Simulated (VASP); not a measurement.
## HfO2 (Fm-3m): a series in a change of volume

How do the elastic response and the band edges of HfO2 follow a change of volume?

Method: PBEsol; plane waves and PAW (Hf_sv_GW, O), in the first sound run; inputs show where later runs differ, in VASP 6.6.1.

**1. The starting structure**

Symmetry: Fm-3m, No. 225, cubic system. Conventional cell: a = 5.115 Å, b = 5.115 Å, c = 5.115 Å, α = 90.00°, β = 90.00°, γ = 90.00°. Nearest to Hf lie 8 O at 2.21 Å. Nearest to O lie 4 Hf at 2.21 Å. Farther neighbours and most contacts between anions are not listed.

As a file:

```cif
data_structure
_symmetry_space_group_name_H-M 'Fm-3m'
_symmetry_Int_Tables_number 225
_cell_length_a 5.1150
_cell_length_b 5.1150
_cell_length_c 5.1150
_cell_angle_alpha 90.000
_cell_angle_beta 90.000
_cell_angle_gamma 90.000
_cell_volume 133.82
loop_
_atom_site_label
_atom_site_type_symbol
_atom_site_symmetry_multiplicity
_atom_site_Wyckoff_symbol
_atom_site_fract_x
_atom_site_fract_y
_atom_site_fract_z
_atom_site_occupancy
Hf1 Hf 4 a 0.00000 0.00000 0.00000 1
O1 O 8 c 0.25000 0.75000 0.75000 1
```

**2. Relax the crystal, PBEsol**

The series starts from the cell that this level prefers, so that zero strain is near zero stress.

This step took 2 runs in a row; the last is shown.

Level: PBEsol; plane waves and PAW (Hf_sv_GW, O).

Input file INCAR:

```
SYSTEM = HfO2
PREC = Accurate
ENCUT = 600
EDIFF = 1E-07
NELM = 120
ISMEAR = 0
SIGMA = 0.02
LREAL = .FALSE.
ALGO = Normal
GGA = PS
NBANDS = 18
LASPH = .TRUE.
LORBIT = 11
LWAVE = .FALSE.
LCHARG = .FALSE.
KPAR = 16
IBRION = 2
NSW = 40
ISIF = 3
EDIFFG = -0.005
POTIM = 0.4
```

Input file POSCAR:

```
HfO2
1.0
    0.0000000000      2.5186470720      2.5186470720
    2.5186470720      0.0000000000      2.5186470720
    2.5186470720      2.5186470720      0.0000000000
Hf O
1 2
Direct
    0.0000000000      0.0000000000      0.0000000000
    0.2500000000      0.2500000000      0.2500000000
    0.7500000000      0.7500000000      0.7500000000
```

Input file KPOINTS:

```
Automatic mesh
0
Gamma
10 10 10
0 0 0
```

The projector-augmented-wave data sets are Hf_sv_GW and O (PBE family, release 64).

Started as:

```
mpirun -np 16 vasp_std
```

Log:

```text
[banner, memory and clock lines left out]
running   16 mpi-ranks, on    1 nodes
[...]
|                                                                             |
|           W    W    AA    RRRRR   N    N  II  N    N   GGGG   !!!           |
|           W    W   A  A   R    R  NN   N  II  NN   N  G    G  !!!           |
|           W    W  A    A  R    R  N N  N  II  N N  N  G       !!!           |
|           W WW W  AAAAAA  RRRRR   N  N N  II  N  N N  G  GGG   !            |
|           WW  WW  A    A  R   R   N   NN  II  N   NN  G    G                |
|           W    W  A    A  R    R  N    N  II  N    N   GGGG   !!!           |
|                                                                             |
|     For optimal performance we recommend to set                             |
|       NCORE = 2 up to number-of-cores-per-socket                            |
|     NCORE specifies how many cores store one orbital (NPAR=cpu/NCORE).      |
|     This setting can greatly improve the performance of VASP for DFT.       |
[...]
|     You enforced a specific xc type in the INCAR file but a different       |
|     [... a line on the potential file left out ...]
|     I HOPE YOU KNOW WHAT YOU ARE DOING!                                     |
|                                                                             |

 LDA part: xc-table for (Slater+PW92), standard interpolation
 POSCAR, INCAR and KPOINTS ok, starting setup
[...]
entering main loop
       N       E                     dE             d eps       ncg     rms          rms(c)
DAV:   1     0.157324349114E+03    0.15732E+03   -0.15725E+04  1692   0.149E+03
DAV:   2    -0.335618489558E+02   -0.19089E+03   -0.18630E+03  2144   0.334E+02
DAV:   3    -0.409746642181E+02   -0.74128E+01   -0.73939E+01  2082   0.685E+01
DAV:   4    -0.410006622788E+02   -0.25998E-01   -0.25988E-01  2250   0.463E+00
[...]
DAV:  13    -0.343488810928E+02    0.13016E-05   -0.16981E-05  1840   0.255E-02    0.546E-02
DAV:  14    -0.343488806461E+02    0.44662E-06   -0.14888E-06  1918   0.944E-03    0.347E-02
DAV:  15    -0.343488806414E+02    0.47789E-08   -0.70422E-08  1290   0.221E-03
   1 F= -.34348881E+02 E0= -.34348881E+02  d E =-.343489E+02
[...]
reached required accuracy - stopping structural energy minimisation
```

Elapsed: 16 s, on 16 MPI ranks of AMD EPYC 7R43, shared host; peak memory 2.8 GiB.

The logs omit lines about the potential files and the build; timing stands in the text.

Parts of OUTCAR (step 2):

```text
  Total        0.0105451      0.0105451      0.0105451      0.0000000     -0.0000000      0.0000000
  in kB        0.5287259      0.5287259      0.5287259      0.0000000     -0.0000000      0.0000000
  external PRESSURE =       0.5287259 kB  Pullay stress =       0.0000000 kB

 POSITION                                       TOTAL-FORCE (eV/Angst)
 -----------------------------------------------------------------------------------
      0.00000      0.00000      0.00000        -0.000000      0.000000     -0.000000
      1.25932      1.25932      1.25932        -0.000000      0.000000      0.000000
      3.77797      3.77797      3.77797         0.000000     -0.000000     -0.000000
 -----------------------------------------------------------------------------------
    total drift:                                0.000000      0.000000      0.000000

  FREE ENERGIE OF THE ION-ELECTRON SYSTEM (eV)
  ---------------------------------------------------
  free  energy   TOTEN  =       -34.3488806414 eV

  energy  without entropy=      -34.3488806414  energy(sigma->0) =      -34.34888064

 reached required accuracy - stopping structural energy minimisation

[... 3 further parts left out ...]
[key lines of the parts left out:]
E-fermi :   7.3032
```

Numbers from this step:

| Property | Result |
| --- | --- |
| energy(sigma→0) of the program | -34.3489 eV |
| stress, compression positive | xx, yy, zz 0.05, 0.05, 0.05 GPa |
| volume | 31.954 Å³ |
| ionic steps | 1 |

**3. Relax at fixed volume, PBEsol**

One member in full: the volume is scaled by 1.06, and shape and atoms relax at that volume.

Level: PBEsol; plane waves and PAW (Hf_sv_GW, O).

Edit INCAR of step 2 so:

```diff
@@ -15,7 +15,7 @@
 LCHARG = .FALSE.
-KPAR = 16
+KPAR = 4
 IBRION = 2
 NSW = 40
-ISIF = 3
-EDIFFG = -0.005
+ISIF = 4
+EDIFFG = -0.004
 POTIM = 0.4
```

Input file POSCAR:

```
HfO2
1.0
    0.0000000000      2.5680448498      2.5680448498
    2.5680448498      0.0000000000      2.5680448498
    2.5680448498      2.5680448498      0.0000000000
Hf O
1 2
Direct
    0.0000000000      0.0000000000      0.0000000000
    0.2500000000      0.2500000000      0.2500000000
    0.7500000000      0.7500000000      0.7500000000
```

KPOINTS is that of step 2.

Started as:

```
mpirun -np 4 vasp_std
```

Log:

```text
[banner, memory and clock lines left out]
running    4 mpi-ranks, on    1 nodes
[...]
[... a notice as in an earlier step ...]

 LDA part: xc-table for (Slater+PW92), standard interpolation
 POSCAR, INCAR and KPOINTS ok, starting setup
[...]
entering main loop
       N       E                     dE             d eps       ncg     rms          rms(c)
DAV:   1     0.157659151590E+03    0.15766E+03   -0.15877E+04  1692   0.150E+03
DAV:   2    -0.338385569355E+02   -0.19150E+03   -0.18625E+03  2240   0.333E+02
DAV:   3    -0.410553367880E+02   -0.72168E+01   -0.71936E+01  1984   0.676E+01
DAV:   4    -0.410863160588E+02   -0.30979E-01   -0.30964E-01  2312   0.502E+00
[...]
DAV:  13    -0.342662030235E+02   -0.37620E-05   -0.16486E-05  1798   0.286E-02    0.200E-01
DAV:  14    -0.342662028205E+02    0.20297E-06   -0.24361E-06  2138   0.978E-03    0.257E-02
DAV:  15    -0.342662028373E+02   -0.16794E-07   -0.10145E-07  1242   0.224E-03
   1 F= -.34266203E+02 E0= -.34266203E+02  d E =-.342662E+02
[...]
reached required accuracy - stopping structural energy minimisation
```

Elapsed: 30 s, on 4 MPI ranks; peak memory 0.65 GiB; 1.9 min of CPU time.

OUTCAR, selected parts (step 3):

```text
  Total       -2.9629311     -2.9629311     -2.9629311      0.0000000      0.0000000     -0.0000000
  in kB     -140.1503947   -140.1503947   -140.1503947      0.0000000      0.0000000     -0.0000000
  external PRESSURE =    -140.1503947 kB  Pullay stress =       0.0000000 kB

 POSITION                                       TOTAL-FORCE (eV/Angst)
 -----------------------------------------------------------------------------------
      0.00000      0.00000      0.00000        -0.000000     -0.000000     -0.000000
      1.28402      1.28402      1.28402         0.000000      0.000000     -0.000000
      3.85207      3.85207      3.85207        -0.000000     -0.000000      0.000000
 -----------------------------------------------------------------------------------
    total drift:                                0.000000     -0.000000      0.000000

  FREE ENERGIE OF THE ION-ELECTRON SYSTEM (eV)
  ---------------------------------------------------
  free  energy   TOTEN  =       -34.2662028373 eV

  energy  without entropy=      -34.2662028373  energy(sigma->0) =      -34.26620284

[... 2 parts as in an earlier step ...]

[... 2 further parts left out ...]
[key lines of the parts left out:]
E-fermi :   6.6764
```

Read from the output:

```
energy(sigma→0) of the program : -34.2662 eV
stress, compression positive   : xx, yy, zz -14.02, -14.02, -14.02 GPa
ionic steps                    : 1
```

[end of part 1 of 3]

[Lines on the potential files, build, host, timing and source positions are cut from VASP's logs without a mark.]

[Logs are printed without paths, hosts, clocks, repeated set-up lines and the standing remarks that a program may print on its own settings, such as how far it seeks lower states.]

[Hosts, paths, dates, database ids (printed as entryN), source tags and the programs' standing remarks are cut or masked in the printed files.]

[In band tables of VASP the shares of atoms and orbitals are scaled to a sum of 1 inside the atoms' spheres.]
